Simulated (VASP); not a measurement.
# CdI2 in VASP: electric field gradients with LDA

Aim: the electric field gradients of CdI2 with LDA.

All numbers are computed with VASP 6.6.1; they aren't measurements. Logs are shortened: lines on timing, memory, paths and dates and some standing lists are left out, and cuts for length are marked.

## (1) The cell of the first run

The cell holds a slab with vacuum, 3 atoms: a = 4.244 Å, b = 4.244 Å, c = 18.419 Å, α = 90.00°, β = 90.00°, γ = 120.00°.

## (2) Electric field gradients, LDA

File INCAR:

```
SYSTEM = CdI2
ALGO     = Normal         ! electronic algorithm
EDIFF    = 1E-8           ! SCF threshold, eV
ENCUT    = 400            ! plane-wave cutoff, eV
GGA_COMPAT= .False.      
ISIF     = 2              ! what is computed and relaxed
ISMEAR   = -1             ! smearing method
LASPH    = .True.         ! aspherical terms in the spheres
LCHARG   = .False.        ! write CHGCAR
LEFG     = .True.       
LREAL    = .False.        ! projectors in reciprocal space
LWAVE    = .False.        ! write WAVECAR
NBANDS   = 20             ! bands
NELM     = 120            ! most SCF steps
NELMDL   = -8           
PREC     = Accurate       ! precision mode
SIGMA    = 0.02           ! smearing width, eV
```

File KPOINTS:

```
k-points
0
Gamma
  6 6 1
  0 0 0
```

File POSCAR:

```
CdI2
1.0
    4.2440000002      0.0000000000      0.0000000000
   -2.1220000001      3.6754118138      0.0000000000
    0.0000000000      0.0000000000     18.4185256000
I Cd
2 1
Direct
    0.3333333333      0.6666666667      0.5888002661
    0.6666666667      0.3333333333      0.4111997339
    0.0000000000      0.0000000000      0.5000000000
```

Potentials or basis: VASP PAW LDA potentials, release 64 (I, Cd).

Command:

```sh
$ cat potpaw_LDA.64/I/POTCAR potpaw_LDA.64/Cd/POTCAR > POTCAR
$ mpirun -np 1 vasp_std > vasp.out
```

OUTCAR:

```text
SYSTEM = CdI2
   EDIFF = 1E-8
   ENCUT = 400
   ISIF = 2
   ISMEAR = -1
   LASPH = .True.
   LREAL = .False.
   NELM = 120
   NELMDL = -8
   PREC = Accurate

 ion  position               nearest neighbor table
   1  0.333  0.667  0.589-   3 2.95   3 2.95   3 2.95
   2  0.667  0.333  0.411-   3 2.95   3 2.95   3 2.95
   3  0.000  0.000  0.500-   1 2.95   2 2.95   1 2.95   2 2.95   2 2.95   1 2.95

  LATTYP: Found a hexagonal cell.
 ALAT       =     4.2440000002
 C/A-ratio  =     4.3398976435

  Lattice vectors:

 A1 = (   4.2440000002,   0.0000000000,   0.0000000000)
 A2 = (  -2.1220000001,   3.6754118138,   0.0000000000)
 A3 = (   0.0000000000,   0.0000000000,  18.4185256000)

Analysis of symmetry for initial positions (statically):
=====================================================================
 Subroutine PRICEL returns:
 Original cell was already a primitive cell.

 Routine SETGRP: Setting up the symmetry group for a
 hexagonal supercell.

 Subroutine GETGRP returns: Found 12 space group operations
 (whereof 12 operations were pure point group operations)
 out of a pool of 24 trial point group operations.

The static configuration has the point symmetry D_3d.

Analysis of symmetry for dynamics (positions and initial velocities):
=====================================================================
 Subroutine PRICEL returns:
 Original cell was already a primitive cell.

 Routine SETGRP: Setting up the symmetry group for a
 hexagonal supercell.

 Subroutine GETGRP returns: Found 12 space group operations
 (whereof 12 operations were pure point group operations)
 out of a pool of 24 trial point group operations.

The dynamic configuration has the point symmetry D_3d.

 Subroutine INISYM returns: Found 12 space group operations
 (whereof 12 operations are pure point group operations),
 and found     1 'primitive' translations

----------------------------------------------------------------------------------------

                                     Primitive cell

  volume of cell :     287.3004

  direct lattice vectors                    reciprocal lattice vectors
     4.244000000  0.000000000  0.000000000     0.235626767  0.136039177  0.000000000
    -2.122000000  3.675411814  0.000000000     0.000000000  0.272078355  0.000000000
     0.000000000  0.000000000 18.418525600     0.000000000  0.000000000  0.054293162

  length of vectors
     4.244000000  4.244000000 18.418525600     0.272078355  0.272078355  0.054293162

  position of ions in fractional coordinates (direct lattice)
     0.333333333  0.666666667  0.588800266
     0.666666667  0.333333333  0.411199734
     0.000000000  0.000000000  0.500000000

  ion indices of the primitive-cell ions
   primitive index   ion index
                 1           1
                 2           2
                 3           3

----------------------------------------------------------------------------------------

 KPOINTS: k-points

Automatic generation of k-mesh.
 Grid dimensions read from file:
 generate k-points for:    6    6    1

 Generating k-lattice:

  Cartesian coordinates                     Fractional coordinates (reciprocal lattice)
     0.039271128  0.022673196  0.000000000     0.166666667  0.000000000  0.000000000
     0.000000000  0.045346392  0.000000000     0.000000000  0.166666667  0.000000000
     0.000000000  0.000000000  0.054293162     0.000000000  0.000000000  1.000000000

  Length of vectors
     0.045346392  0.045346392  0.054293162

  Shift w.r.t. Gamma in fractional coordinates (k-lattice)
     0.000000000  0.000000000  0.000000000

 Subroutine IBZKPT returns following result:
 ===========================================

 Found      7 irreducible k-points:

 Following reciprocal coordinates:
            Coordinates               Weight
  0.000000  0.000000  0.000000      1.000000
  0.166667  0.000000  0.000000      6.000000
  0.333333  0.000000  0.000000      6.000000
  0.500000  0.000000  0.000000      3.000000
  0.166667  0.166667  0.000000      6.000000
  0.333333  0.166667  0.000000     12.000000
  0.333333  0.333333  0.000000      2.000000
   k-points           NKPTS =      7   k-points in BZ     NKDIM =      7   number of bands    NBANDS=     20
   number of dos      NEDOS =    301   number of ions     NIONS =      3
   total plane-waves  NPLWV =  94080
   dimension x,y,z NGX =    28 NGY =   28 NGZ =  120
   dimension x,y,z NGXF=    56 NGYF=   56 NGZF=  240
   ions per type =               2   1
   NGX,Y,Z   is equivalent  to a cutoff of  10.97, 10.97, 10.83 a.u.
   NGXF,Y,Z  is equivalent  to a cutoff of  21.94, 21.94, 21.66 a.u.
 SYSTEM =  CdI2
   PREC   = accura    normal or accurate (medium, high low for compatibility)
   ISTART =      0    job   : 0-new  1-cont  2-samecut
   ICHARG =      2    charge: 1-file 2-atom 10-const
   ISPIN  =      1    spin polarized calculation?
   LNONCOLLINEAR =      F non collinear calculations
   LSORBIT =      F    spin-orbit coupling
   LASPH  =      T    aspherical Exc in radial PAW
   ENCUT  =  400.0 eV  29.40 Ry    5.42 a.u.   6.92  6.92 30.04*2*pi/ulx,y,z
   NELM   =    120;   NELMIN=  2; NELMDL= -8     # of ELM steps
   EDIFF  = 0.1E-07   stopping-criterion for ELM
   LREAL  =      F    real-space projection
   EDIFFG = 0.1E-06   stopping-criterion for IOM
   NSW    =      0    number of steps for IOM
   IBRION =     -1    ionic relax: 0-MD 1-quasi-New 2-CG
   NFREE  =      0    steps in history (QN), initial steepest desc. (CG)
   ISIF   =      2    stress and relaxation
   ISYM   =      2    0-nonsym 1-usesym 2-fastsym
   POTIM  = 0.5000    time-step for ionic-motion
   TEBEG  =    0.0;   TEEND  =   0.0 temperature during run
   PSTRESS=    0.0 pullay stress
   NELECT =      26.0000    total number of electrons
   NUPDOWN=      -1.0000    fix difference up-down
   EMIN   =  10.00;   EMAX   =-10.00  energy-range for DOS
   EFERMI =   0.00;   METHOD = LEGACY
   ISMEAR =    -1;   SIGMA  =   0.02  broadening in eV -4-tet -1-fermi 0-gaus
   EFERMI_NEDOS =   21; number of points for ismear=-14 and -15
   IALGO  =     38    algorithm
   IMIX   =      4    mixing-type and parameters
     AMIX     =   0.40;   BMIX     =  1.00
     AMIX_MAG =   1.60;   BMIX_MAG =  1.00
  volume/ion in A,a.u.               =      95.77       646.27
  Fermi-wavevector in a.u.,A,eV,Ry     =   0.735000  1.388948  7.350203  0.540225
  Thomas-Fermi vector in A             =   1.828090
   LORBIT       =      0    0 simple, 1 ext, 2 COOP (PROOUT), +10 PAW based schemes
   GGA     = CA    functional components
   LHFCALC =     F    Hartree Fock is set to
   AEXX    =    0.0000 exact exchange contribution
   IVDW    =     0    specifies the selected vdW correction
   LEPSILON=     F    determine dielectric tensor
   LRPA    =     F    only Hartree local field effects (RPA)
 non-spin polarized calculation
  energy-cutoff  :      400.00
  volume of cell :      287.30
 maximum number of plane-waves:      5241
 NGX is ok and might be reduce to    28
   NGX = 13   NGY = 13   NGZ = 61

 number of electron      26.0000013 magnetization

 Free energy of the ion-electron system (eV)
  ---------------------------------------------------
  ext. energy  EPLUGINS =         0.00000000
  ---------------------------------------------------
  free energy    TOTEN  =        -7.03642524 eV

  energy without entropy =       -7.03642524  energy(sigma->0) =       -7.03642524

 E-fermi :  -2.9708     XC(G=0):  -3.7458

 val. band max:       -3.4384488772   @ k =   0.1667   0.0000   0.0000
 cond. band min:      -0.9526378835   @ k =   0.5000   0.0000   0.0000
 fundamental gap:      2.4858109937
 Fermi energy:        -2.9708355292

 k-point     1 :       0.0000    0.0000    0.0000
  band No.  band energies     occupation
      1     -15.5699      2.00000
      2     -14.9318      2.00000
      3     -11.0183      2.00000
      4     -11.0183      2.00000
      5     -10.8641      2.00000
      6     -10.7767      2.00000
[... 12 lines left out ...]
     19       2.7021      0.00000
     20       3.8107      0.00000

 k-point     2 :       0.1667    0.0000    0.0000
  band No.  band energies     occupation
      1     -15.4338      2.00000
      2     -14.9108      2.00000
      3     -10.9967      2.00000
      4     -10.9466      2.00000
      5     -10.8356      2.00000
      6     -10.7835      2.00000
[... 12 lines left out ...]
     19       3.2889      0.00000
     20       4.1877      0.00000

 k-point     3 :       0.3333    0.0000    0.0000
  band No.  band energies     occupation
      1     -15.1260      2.00000
      2     -14.8751      2.00000
      3     -10.9726      2.00000
      4     -10.8738      2.00000
      5     -10.7749      2.00000
      6     -10.7397      2.00000
[... 12 lines left out ...]
     19       3.6719      0.00000
     20       4.4082      0.00000

 k-point     4 :       0.5000    0.0000    0.0000
  band No.  band energies     occupation
      1     -14.9279      2.00000
      2     -14.8824      2.00000
      3     -10.9704      2.00000
      4     -10.8877      2.00000
      5     -10.7572      2.00000
      6     -10.7116      2.00000
[... 12 lines left out ...]
     19       4.9646      0.00000
     20       4.9767      0.00000

 k-point     5 :       0.1667    0.1667    0.0000
  band No.  band energies     occupation
      1     -15.2102      2.00000
      2     -14.8817      2.00000
      3     -10.9648      2.00000
      4     -10.8582      2.00000
      5     -10.8041      2.00000
      6     -10.7572      2.00000
[... 12 lines left out ...]
     19       3.8028      0.00000
     20       4.2382      0.00000

 k-point     6 :       0.3333    0.1667    0.0000
  band No.  band energies     occupation
      1     -14.9510      2.00000
      2     -14.8626      2.00000
      3     -10.9222      2.00000
      4     -10.8520      2.00000
      5     -10.7633      2.00000
      6     -10.7289      2.00000
[... 12 lines left out ...]
     19       4.4081      0.00000
     20       5.0833      0.00000

 k-point     7 :       0.3333    0.3333    0.0000
  band No.  band energies     occupation
      1     -14.8585      2.00000
      2     -14.8585      2.00000
      3     -10.8219      2.00000
      4     -10.8219      2.00000
      5     -10.7435      2.00000
      6     -10.7242      2.00000
[... 12 lines left out ...]
     19       4.7210      0.00000
     20       4.8604      0.00000

------------------------ aborting loop because EDIFF is reached ----------------------------------------

  FORCE on cell =-STRESS in cart. coord.  units (eV):
  Direction    XX          YY          ZZ          XY          YZ          ZX
  --------------------------------------------------------------------------------------
  -------------------------------------------------------------------------------------
  Total       -0.5928258     -0.5928258      0.2548088     -0.0000000     -0.0000000      0.0000000
  in kB       -3.3059890     -3.3059890      1.4209825     -0.0000000     -0.0000000      0.0000000
  external PRESSURE =      -1.7303318 kB  Pullay stress =       0.0000000 kB

 VOLUME and BASIS-vectors are now :
 -----------------------------------------------------------------------------
  energy-cutoff  :      400.00
  volume of cell :      287.30
      direct lattice vectors                 reciprocal lattice vectors
     4.244000000  0.000000000  0.000000000     0.235626767  0.136039177  0.000000000
    -2.122000000  3.675411814  0.000000000     0.000000000  0.272078355  0.000000000
     0.000000000  0.000000000 18.418525600     0.000000000  0.000000000  0.054293162

 POSITION                                       TOTAL-FORCE (eV/Angst)
 -----------------------------------------------------------------------------------
     -0.00000      2.45027     10.84483        -0.000000      0.000000      0.120773
      2.12200      1.22514      7.57369         0.000000      0.000000     -0.120773
      0.00000      0.00000      9.20926        -0.000000      0.000000      0.000000
 -----------------------------------------------------------------------------------
    total drift:                                0.000000      0.000000      0.000000

  FREE ENERGIE OF THE ION-ELECTRON SYSTEM (eV)
  ---------------------------------------------------
  free  energy   TOTEN  =        -7.0364252442 eV

  energy  without entropy=       -7.0364252442  energy(sigma->0) =       -7.03642524

 Electric field gradients (V/A^2)
---------------------------------------------------------------------
 ion       V_xx      V_yy      V_zz      V_xy      V_xz      V_yz
---------------------------------------------------------------------
   1      56.448    56.448  -112.896    -0.000    -0.000     0.000
   2      56.448    56.448  -112.896    -0.000    -0.000     0.000
   3      -4.097    -4.098     8.194    -0.001    -0.000     0.000
---------------------------------------------------------------------

 Electric field gradients after diagonalization (V/A^2)
 (convention: |V_zz| > |V_xx| > |V_yy|)
----------------------------------------------------------------------
 ion       V_xx      V_yy      V_zz     asymmetry (V_yy - V_xx)/ V_zz
----------------------------------------------------------------------
   1      56.448    56.448  -112.896       0.000
   2      56.448    56.448  -112.896       0.000
   3      -4.098    -4.096     8.194       0.000
----------------------------------------------------------------------

           NMR quadrupolar parameters

 Cq : quadrupolar parameter    Cq=e*Q*V_zz/h
 eta: asymmetry parameters     (V_yy - V_xx)/ V_zz
 Q  : nuclear electric quadrupole moment in mb (millibarn)
----------------------------------------------------------------------
 ion       Cq(MHz)       eta       Q (mb)
----------------------------------------------------------------------
   1      -0.273       0.000       1.000
   2      -0.273       0.000       1.000
   3       0.020       0.000       1.000
----------------------------------------------------------------------
```

It took 57 s on 1 thread of AMD EPYC 7R13 (Zen 3), shared host; peak memory 0.19 GiB.

What came out:

| Quantity | Value |
| --- | --- |
| Free energy | -7.0364 eV |
| Largest force | 0.121 eV/Å |
| Band gap on the k mesh | 2.49 eV (least direct gap 2.64 eV) |
| Largest electric field gradient by atom | I -112.9; Cd +8.2 V/Å² |

Forces on the atoms (eV/Å):
```
I    0.000  0.000  0.121
I    0.000  0.000 -0.121
Cd   0.000  0.000  0.000
```

Levels at points of the mesh, in eV from the valence-band top:
```csv
k point,band 9,band 10,band 11,band 12,band 13,band 14,band 15,band 16,band 17,band 18
"(0.00, 0.00, 0.00)",-0.74,-0.35,-0.35,-0.02,-0.02,2.87,4.28,6.09,6.09,6.13
"(0.50, 0.00, 0.00)",-3.03,-1.52,-1.50,-0.37,-0.16,2.49,5.04,6.30,6.43,7.02
```

Electric field gradients, principal values (V/Å²):
```
atom   least  middle  greatest (by size)
 1 I  56.448  56.448            -112.896
 2 I  56.448  56.448            -112.896
3 Cd  -4.096  -4.098               8.194
```

Caveat: without QUAD_EFG the Cq values of the log hold for a quadrupole moment of 1 mb, not for the nuclei; spin-orbit coupling is left out, which moves the levels of the heavy elements.
